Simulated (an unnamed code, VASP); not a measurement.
**Cross-check of SiSeS between VASP and the unnamed code**

Aim: how closely do two programs agree when they are given the same cell, functional and k mesh? The cell is taken from a series of runs on this material, whose earlier steps may have relaxed, scaled, displaced or heated it; both programs get it as it stands.

Program: the unnamed code. Level of theory: plane waves, with VASP 6.6.1 beside it; PBE. Results are calculated unless marked as measured.

### 1. The structure

The cell holds 3 atoms: 1 Se, 1 S and 1 Si. Cell: a = 3.407 Å, b = 3.407 Å, c = 29.450 Å, α = 90.0°, β = 90.0°, γ = 120.0°. Vacuum lies along c.

Coordinates:

```
Se S Si
1.0
     3.40657    0.00000    0.00000
    -1.70328    2.95018    0.00000
     0.00000    0.00000   29.45018
Se S Si
1 1 1
Direct
  0.00000 0.00000 0.37011
  0.66667 0.33333 0.27644
  0.33333 0.66667 0.32068
```

### 2. VASP: single point, PBE

With cell and atoms fixed, the geometry can't cause a difference; cores, projectors, grids and the points listed under the comparison can.

Lines of VASP's logs that name or quote its potential files are left out.

Contents of INCAR:

```
SYSTEM = SiSeS
PREC = Accurate
ENCUT = 400
EDIFF = 1E-06
NELM = 120
ISMEAR = -1
SIGMA = 0.05
LREAL = .FALSE.
ALGO = Normal
GGA = PE
NBANDS = 14
LORBIT = 11
LWAVE = .FALSE.
LCHARG = .FALSE.
ISIF = 2
LDIPOL = .TRUE.
IDIPOL = 3
DIPOL = 0.5 0.5 0.322
LVHAR = .TRUE.
LASPH = .TRUE.
GGA_COMPAT = .FALSE.
EFERMI = MIDGAP
NELMDL = -8
```

Contents of POSCAR:

```
SiSeS
1.0
    3.4065687497      0.0000000056      0.0000000000
   -1.7032843797      2.9501750741      0.0000000000
    0.0000000000      0.0000000000     29.4501804284
Se S Si
1 1 1
Direct
    0.0000000000      0.0000000000      0.3701054386
    0.6666666667      0.3333333333      0.2764358122
    0.3333333333      0.6666666667      0.3206819484
```

Contents of KPOINTS:

```
Automatic mesh
0
Gamma
9 9 1
0 0 0
```

PAW data sets: Se, S and Si (PBE family, release 64).

Command:

```console
mpirun -np 1 vasp_std
```

Numbers of over 12 decimals in the logs are rounded to 6 here.

The program printed:

```text
[banner, memory and clock lines left out]
running    1 mpi-ranks, on    1 nodes
 distrk:  each k-point on    1 cores,    1 groups
 distr:  one band on    1 cores,    1 groups

 POSCAR found type information on POSCAR SeS Si
 POSCAR found :  3 types and       3 ions
 LDA part: xc-table for (Slater+PW92), standard interpolation
 POSCAR, INCAR and KPOINTS ok, starting setup
 FFT: planning ... GRIDC
 FFT: planning ... GRID_SOFT
 FFT: planning ... GRID
 WAVECAR not read
 entering main loop
       N       E                     dE             d eps       ncg     rms          rms(c)
DAV:   1     0.113518975656E+03    0.11352E+03   -0.40941E+03   336   0.631E+02
DAV:   2    -0.683982178367E+00   -0.11420E+03   -0.10577E+03   590   0.135E+02
DAV:   3    -0.141225777618E+02   -0.13439E+02   -0.13134E+02   452   0.593E+01
DAV:   4    -0.144822466675E+02   -0.35967E+00   -0.35739E+00   440   0.116E+01
DAV:   5    -0.144912843096E+02   -0.90376E-02   -0.90334E-02   422   0.191E+00
DAV:   6    -0.144916931254E+02   -0.40882E-03   -0.40881E-03   514   0.408E-01
DAV:   7    -0.144916989534E+02   -0.58280E-05   -0.58275E-05   454   0.434E-02
DAV:   8    -0.144916991673E+02   -0.21394E-06   -0.21397E-06   426   0.692E-03    0.871E+00
DAV:   9    -0.143165123372E+02    0.17519E+00   -0.21574E-01   450   0.285E+00    0.522E+00
DAV:  10    -0.142851457863E+02    0.31367E-01   -0.21865E-01   450   0.270E+00    0.957E-01
DAV:  11    -0.142820235099E+02    0.31223E-02   -0.17759E-02   474   0.871E-01    0.504E-01
DAV:  12    -0.142811989043E+02    0.82461E-03   -0.35022E-03   474   0.358E-01    0.170E-01
DAV:  13    -0.142812116954E+02   -0.12791E-04   -0.42928E-04   438   0.136E-01    0.562E-02
DAV:  14    -0.142811687747E+02    0.42921E-04   -0.11287E-04   462   0.658E-02    0.395E-02
[...]
DAV:  18    -0.142814390671E+02   -0.67127E-04   -0.12242E-05   420   0.129E-02    0.657E-03
DAV:  19    -0.142814560768E+02   -0.17010E-04   -0.37392E-07   376   0.325E-03    0.213E-03
DAV:  20    -0.142814811073E+02   -0.25030E-04   -0.53328E-07   356   0.277E-03    0.139E-03
DAV:  21    -0.142814893826E+02   -0.82753E-05   -0.11954E-07   366   0.121E-03    0.142E-03
DAV:  22    -0.142814974743E+02   -0.80917E-05   -0.36406E-07   354   0.154E-03    0.601E-04
DAV:  23    -0.142815004520E+02   -0.29776E-05   -0.61619E-08   378   0.856E-04    0.442E-04
DAV:  24    -0.142815023109E+02   -0.18589E-05   -0.36435E-08   342   0.545E-04    0.260E-04
DAV:  25    -0.142815030550E+02   -0.74409E-06   -0.87471E-09   360   0.317E-04
   1 F= -.14281503E+02 E0= -.14281469E+02  d E =-.683663E-04
```

From OUTCAR (step 2):

```text
ion  position               nearest neighbor table
   1  0.000  0.000  0.370-   3 2.45   3 2.45   3 2.45
   2  0.667  0.333  0.276-   3 2.36   3 2.36   3 2.36
   3  0.333  0.667  0.321-   2 2.36   2 2.36   2 2.36   1 2.45   1 2.45   1 2.45

  LATTYP: Found a hexagonal cell.
 ALAT       =     3.4065687497
 C/A-ratio  =     8.6451155377

 Subroutine GETGRP returns: Found  6 space group operations
 (whereof  6 operations were pure point group operations)

The static configuration has the point symmetry C_3v.

 Found     12 irreducible k-points:

   k-points           NKPTS =     12   k-points in BZ     NKDIM =     12   number of bands    NBANDS=     14

   dimension x,y,z NGX =    24 NGY =   24 NGZ =  192
   dimension x,y,z NGXF=    48 NGYF=   48 NGZF=  384

   ENCUT  =  400.0 eV  29.40 Ry    5.42 a.u.   5.56  5.56 48.03*2*pi/ulx,y,z

   NELECT =      16.0000    total number of electrons

 k-points in reciprocal lattice and weights: Automatic mesh
   0.00000000  0.00000000  0.00000000       0.012
   0.11111111 -0.00000000  0.00000000       0.074
   0.22222222 -0.00000000  0.00000000       0.074
   0.33333333 -0.00000000  0.00000000       0.074
   0.44444444 -0.00000000  0.00000000       0.074
   0.11111111  0.11111111  0.00000000       0.074
   0.22222222  0.11111111  0.00000000       0.148
   0.33333333  0.11111111  0.00000000       0.148
   0.44444444  0.11111111  0.00000000       0.074
   0.22222222  0.22222222  0.00000000       0.074
   0.33333333  0.22222222  0.00000000       0.148
   0.33333333  0.33333333  0.00000000       0.025

 dipolmoment           0.000000      0.000000     -0.017295 electrons x Angstroem

 average (electrostatic) potential at core
       1 -61.3086       2 -94.8931       3 -93.7785

 E-fermi :  -3.2962

 k-point     1 :       0.0000    0.0000    0.0000
  band No.  band energies     occupation
    ...
      4      -5.1804      2.00000
      5      -4.8954      2.00000
      6      -4.8954      2.00000
      7      -3.7212      1.99959
      8      -3.7212      1.99959
      9      -1.0610      0.00000
     10       0.1932      0.00000
     11       0.8491      0.00000
     12       0.8491      0.00000
     13       1.5306      0.00000
    ...

 k-point     2 :       0.1111   -0.0000    0.0000
  band No.  band energies     occupation
    ...
      4      -6.0712      2.00000
      5      -5.3084      2.00000
      6      -5.0984      2.00000
      7      -4.6367      2.00000
      8      -3.6814      1.99910
      9      -0.5306      0.00000
     10       0.5159      0.00000
     11       1.1683      0.00000
     12       1.2532      0.00000
     13       1.9091      0.00000
    ...

 k-point     3 :       0.2222   -0.0000    0.0000
  band No.  band energies     occupation
    ...
      4      -7.8048      2.00000
      5      -6.0755      2.00000
      6      -6.0049      2.00000
      7      -4.9380      2.00000
      8      -3.8660      1.99998
      9      -1.2904      0.00000
     10       1.0275      0.00000
     11       1.9131      0.00000
     12       2.0053      0.00000
     13       2.2737      0.00000
    ...

  Total       -0.0239192     -0.0239192     -0.0079789      0.0000000      0.0000000     -0.0000000
  in kB       -0.1294804     -0.1294804     -0.0431918      0.0000000      0.0000000     -0.0000000
  external PRESSURE =      -0.1007175 kB  Pullay stress =       0.0000000 kB

  energy-cutoff  :      400.00
  volume of cell :      295.97
      direct lattice vectors                 reciprocal lattice vectors
     3.406568750  0.000000006  0.000000000     0.293550512  0.169481468  0.000000000
    -1.703284380  2.950175074  0.000000000    -0.000000001  0.338962934  0.000000000
     0.000000000  0.000000000 29.450180428     0.000000000  0.000000000  0.033955649

 POSITION                                       TOTAL-FORCE (eV/Angst)
 -----------------------------------------------------------------------------------
      0.00000      0.00000     10.89967         0.000000     -0.000000      0.018744
      1.70328      0.98339      8.14108        -0.000000      0.000000      0.013773
     -0.00000      1.96678      9.44414         0.000000      0.000000     -0.032518
 -----------------------------------------------------------------------------------
    total drift:                               -0.000000      0.000000      0.000014

  FREE ENERGIE OF THE ION-ELECTRON SYSTEM (eV)
  ---------------------------------------------------
  free  energy   TOTEN  =       -14.2815030550 eV

  energy  without entropy=      -14.2814346887  energy(sigma->0) =      -14.28146887

 vacuum level on the upper side and lower side of the slab         1.989         2.301

 total charge
# of ion       s       p       d       tot
------------------------------------------
    1        1.478   2.369   0.048   3.895
    2        1.356   2.354   0.000   3.710
    3        0.678   0.763   0.000   1.440
--------------------------------------------------
tot          3.512   5.485   0.048   9.045

[... 3 further parts left out ...]
```

### 3. The unnamed code: single point, PBE

The unnamed code runs on its default PAW (the set named soft_2) files.

The same cell, functional, mesh and smearing now go to the unnamed code, which takes its cutoff from its data sets.

Contents of input.yaml:

```yaml
crystal:
  lattice:
    - [3.4065687497, 5.6e-09, 0.0]
    - [-1.7032843797, 2.9501750741, 0.0]
    - [0.0, 0.0, 29.4501804284]
  atoms:
    - { symbol: Se, position: [0.0, 0.0, 0.3701054386] }
    - { symbol: S, position: [0.6666666667, 0.3333333333, 0.2764358122] }
    - { symbol: Si, position: [0.3333333333, 0.6666666667, 0.3206819484] }
  periodic: [true, true, false]
kpoints:
  mp_grid: { grid: [9, 9, 1] }
  band_path:
    path:
      - [0.0, 0.0, 0.0]
      - [0.5, 0.0, 0.0]
      - [0.33333333, 0.33333333, 0.0]
      - [0.0, 0.0, 0.0]
    npoints: 20
scf:
  occupations: { method: fermi_dirac, width: 0.05 }
  n_extra_bands: 7
hamiltonian:
  xc: pbe
  pseudopotentials: { kind: paw }
output:
  forces: true
  stress: true
  populations: true
  write_bands: true
```

Command:

```console
dft run input.yaml --threads 4 --pin off --max-ram 8192MiB --backend cpu --events-out ev --progress --plain --runs-dir out
```

The program printed:

```text
scf.n_extra_bands = 7 over 13 filled bands (N_el = 26.0): the run solves 20 bands
Engine: dft, x86_64-unknown-linux-gnu
Pseudopotentials: kind: paw
Pseudopotential: Se, paw, valence charge 16, recommended cutoff 420 eV (normal), Se.paw
Pseudopotential: S, paw, valence charge 6, recommended cutoff 420 eV (normal), S.paw
Pseudopotential: Si, paw, valence charge 4, recommended cutoff 420 eV (normal), Si.paw
Functional definition: PBE
  parameter kappa = 0.804
  parameter beta = 0.066725
  exchange = pbe_x(kappa = kappa, mu = beta*pi^2/3)
  correlation = pbe_c(beta = beta)
Crystal: 3 atoms, lattice volume = 295.974 Å³
Basis set: ecut = 420 eV, 5799 PW (Γ), exchange–correlation on 48×48×400 points (8 copies of the dense FFT grid, shifted against one another)
Bands: 20, of which v1, the nominal top of the filled ones, is band 13 counted from 1 (12 counted from 0)
Symmetry: 6 space group operations
Space group: P3m1 (ITA 156), of the structure as read, at distance tolerance 6.7e-5 Å
k-points: 12 of 81 (time reversal used)
Non-local potential: Se, projectors of the file, l = 0: 2, l = 1: 2, l = 2: 3, l = 3: 1
Non-local potential: S, projectors of the file, l = 0: 2, l = 1: 2, l = 2: 2
Non-local potential: Si, projectors of the file, l = 0: 2, l = 1: 2, l = 2: 2
PAW form: soft (Blöchl's): semilocal exchange-correlation on the pseudo side does not see the compensation charge
PAW one-centre angular grid: Se, 590 points (default); XC on 64 Gauss nodes
PAW one-centre angular grid: S, 110 points (default); XC on 64 Gauss nodes
PAW one-centre angular grid: Si, 110 points (default); XC on 64 Gauss nodes
Initial density: superposition of atomic densities (neutral atoms: chi_scale 0, normalization atom), corrected by the library's trained network
Initial wavefunctions: pseudopotential atomic-orbital guess
Functional: x = pbe(κ = 0.804, μ = 0.219515), c = pbe(β = 0.066725)
SCF iter   1: F=—  HF=-7008.198895 eV  |F-HF|=—  |Δ(HF+E_count)|=         —  Δρ=1.23e-3  dr2=2.72e-2  ethr=1.77e-3  ⟨swp⟩=13.3  Hψ=2149  notcnv=0  defer=6
preconditioner: auto → none  [insulator: Δε(μ)=0.814 eV  Ē_g=11.502 eV  σ=0.050 eV  W_gap=1.00  n_scr=16 (ndim 8)  ℏωp=8.6 eV  f_vac=0.772  D(μ)=0.00/eV (n_scr^D=0)  ε∞_Penn≈1.6]
SCF iter   2: F=—  HF=-7008.223499 eV  |F-HF|=—  |Δ(HF+E_count)|=   2.46e-2  Δρ=2.68e-3  dr2=2.37e-1  ethr=1.05e-4  ⟨swp⟩=4.8  Hψ=648  notcnv=0  defer=28
SCF iter   3: F=—  HF=-7008.196135 eV  |F-HF|=—  |Δ(HF+E_count)|=   2.74e-2  Δρ=4.17e-4  dr2=1.23e-3  ethr=1.05e-4  ⟨swp⟩=3.8  Hψ=398  notcnv=0  defer=27
SCF iter   4: F=—  HF=-7008.196779 eV  |F-HF|=—  |Δ(HF+E_count)|=   6.44e-4  Δρ=2.07e-4  dr2=3.65e-4  ethr=4.74e-6  ⟨swp⟩=3.3  Hψ=453  notcnv=0  defer=27
SCF iter   5: F=—  HF=-7008.196822 eV  |F-HF|=—  |Δ(HF+E_count)|=   4.33e-5  Δρ=9.38e-5  dr2=2.00e-5  ethr=1.40e-6  ⟨swp⟩=2.6  Hψ=305  notcnv=0  defer=27
SCF iter   6: F=—  HF=-7008.196764 eV  |F-HF|=—  |Δ(HF+E_count)|=   5.88e-5  Δρ=2.32e-5  dr2=1.13e-6  ethr=7.68e-8  ⟨swp⟩=3.6  Hψ=472  notcnv=0  defer=27
iter 7 met the thresholds in force, and the SCF goes on: an eigenvalue changes by 17.76 meV, over its tolerance of 10.00 meV (output.eigenvalues, Limitations)
SCF iter   7: F=-7008.196768 eV  HF=-7008.196768 eV  |F-HF|=1.68e-7  |Δ(HF+E_count)|=   3.78e-6  Δρ=6.20e-6  dr2=5.61e-8  ethr=3.85e-10  ⟨swp⟩=18.2  Hψ=1928  notcnv=0
SCF iter   8: F=-7008.196768 eV  HF=-7008.196768 eV  |F-HF|=1.79e-9  |Δ(HF+E_count)|=   1.76e-7  Δρ=7.70e-7  dr2=9.16e-10  ethr=2.16e-10  ⟨swp⟩=9.8  Hψ=1163  notcnv=0
SCF 1 converged in 8 iterations: F = -7008.196768 eV  dr2 = 9.16e-10
  greatest PAW one-centre occupation: 1.000 electrons in one spin orbital (limit 2), on the Se atom at site 0 (counted from 0), in its partial waves of l = 2
NSCF: frozen V_eff on 61 k-points
SCF converged after 8 iterations
an eigenvalue changed by more than its tolerance at an iteration that met the thresholds in force, so the SCF went on 1 time: the last check found none over its tolerance
Free energy (F): -7008.196768 eV
Harris-Foulkes:  -7008.196768 eV  (|F-HF|=1.79e-9)
Internal energy: -7008.196702 eV  (E = F + TS)
E sigma→0 (E₀):  -7008.196735 eV
Entropy (-TS):   -0.000066 eV (-0.022 meV/atom)
Fermi energy:    -5.451569 eV
--- Per-component energies (eV) ---
  E_band       = -712.726628
  E_kinetic    = 269.000782
  E_local      = -38693.578401  (includes V_loc(G=0)·N_el)
  E_nonlocal   = -543.977349
  E_hartree    = 19138.812496
  E_xc         = -257.548286
  E_vxc        = -233.888855  (∫ρ·V_xc dr)
  E_paw        = -3023.834345  (= ΣΔE_a)
  E_vpaw       = 212.089992  (= ΣTr[D̂ρ^β])
  E_aug_tail   = -0.000618  (compensation charges beyond the density's cutoff)
  E_ewald      = 16102.929020
  E_smearing   = -0.000066  (= −TS)
  E_closure    = -0.000000  (closes the sum)
  Σ components = -7008.196768   (vs F -7008.196768, Δ=0.00e0)
--- Forces (eV/Å), atoms counted from 1 ---
  atom   1  Se     0.00000000    -0.00000000    -0.00094510
  atom   2  S      0.00000000     0.00000000     0.00184112
  atom   3  Si     0.00000000    -0.00000000    -0.00089969
  max |Σ_I F_I| component: 3.67e-6 eV/Å
--- 2D stress c σ (N/m, compression-positive) ---
       -0.009392      -0.000000      -0.000000
        0.000000      -0.009392       0.000000
        0.000000       0.000000       0.000000
  P = ½ c Tr σ = -0.0094 N/m
--- Band table (eV; the first three rows and the last of 12) ---
  k-point 0: bands = [... 9 lower, -7.0513, -7.0513, -5.8786, -5.8786, -3.2261, -1.9629, -1.3085, -1.3085, ... 3 higher]
  k-point 1: bands = [... 9 lower, -7.4637, -7.2480, -6.7929, -5.8390, -2.6915, -1.6416, -0.9897, -0.9067, ... 3 higher]
  k-point 2: bands = [... 9 lower, -8.2302, -8.1596, -7.0883, -6.0234, -3.4455, -1.1329, -0.2452, -0.1505, ... 3 higher]
  k-point 11: bands = [... 9 lower, -10.6493, -10.3391, -7.2689, -7.0684, -3.4983, -0.1191, 0.0691, 1.0407, ... 3 higher]
  the weakly bound empty levels are not read free of the cell's end (no_gap_told)
--- Löwdin populations: 3 sites ---
  site symbol       q [e]
     0     Se     16.1315
     1      S      6.1904
     2     Si      3.4668
  spilling = 0.008129 (of n_electrons = 26.000000)
```

Run time: 7.1 s. Hardware: 4 threads of Intel Xeon Platinum 8259CL at 2.50GHz (Skylake/Cascade Lake), shared host; peak memory 0.67 GiB.

### 4. Side by side

Known differences besides the potentials themselves: the unnamed code cuts the interaction across the vacuum, VASP repeats the sheet with a dipole correction (LDIPOL); the data sets hold 26 valence electrons in the unnamed code (on its default PAW (the set named soft_2) files) and 16 in VASP; the cutoff is 420 eV in the unnamed code and 400 eV in VASP. Total energies have different zeros and are not compared.

Compared:

```tsv
quantity	unnamed code	VASP	difference
gap on the k mesh (eV)	0.767	0.762	+0.004
```

The largest component of a force difference here is 32 meV/Å. A gap on the mesh is an upper bound, since the band edges may lie between its points. Where the cell holds vacuum, a pressure given here is an average over it and none of the material.

### 5. What the set-up changes

Further runs change the set-up of one program: the unnamed code's method, potentials or start, or VASP's data sets, cutoff or form of LDA. The table gives the unnamed code less VASP for each quantity, since a change that brings one quantity closer may part another.

```tsv
run	r.m.s. force difference (meV/Å)	gap on the k mesh (eV)
as above	13	0.0043
VASP with the data sets Se, S and Si_sv_GW and a cutoff of 720 eV	17	-0.0017
```

### 6. Outcome

| Item | Value |
| --- | --- |
| r.m.s. force difference (single point, PBE) | 13 meV/Å |

What this shows: The r.m.s. force difference is 13 meV/Å (single point, PBE), beyond the 12 meV/Å picked in this series as the mark of a large difference. The data sets hold unlike numbers of valence electrons (26 in the unnamed code and 16 in VASP), so part of the differences may come from the potentials. Single point, PBE, VASP with the data sets Se, S and Si_sv_GW and a cutoff of 720 eV: r.m.s. force difference goes from 13 to 17 meV/Å; the difference in gap on the k mesh goes from 0.0043 to -0.0017 eV. How closely two codes agree says nothing of how well the functional describes the real material.

[Lines on the potential files, build, host, timing and source positions are cut from VASP's logs without a mark.]

[Logs are printed without paths, hosts, clocks, repeated set-up lines and the standing remarks that a program may print on its own settings, such as how far it seeks lower states.]

[Hosts, paths, dates, database ids (printed as entryN), source tags and the programs' standing remarks are cut or masked in the printed files.]

[VASP runs that did not converge can be left out without a line of their own.]
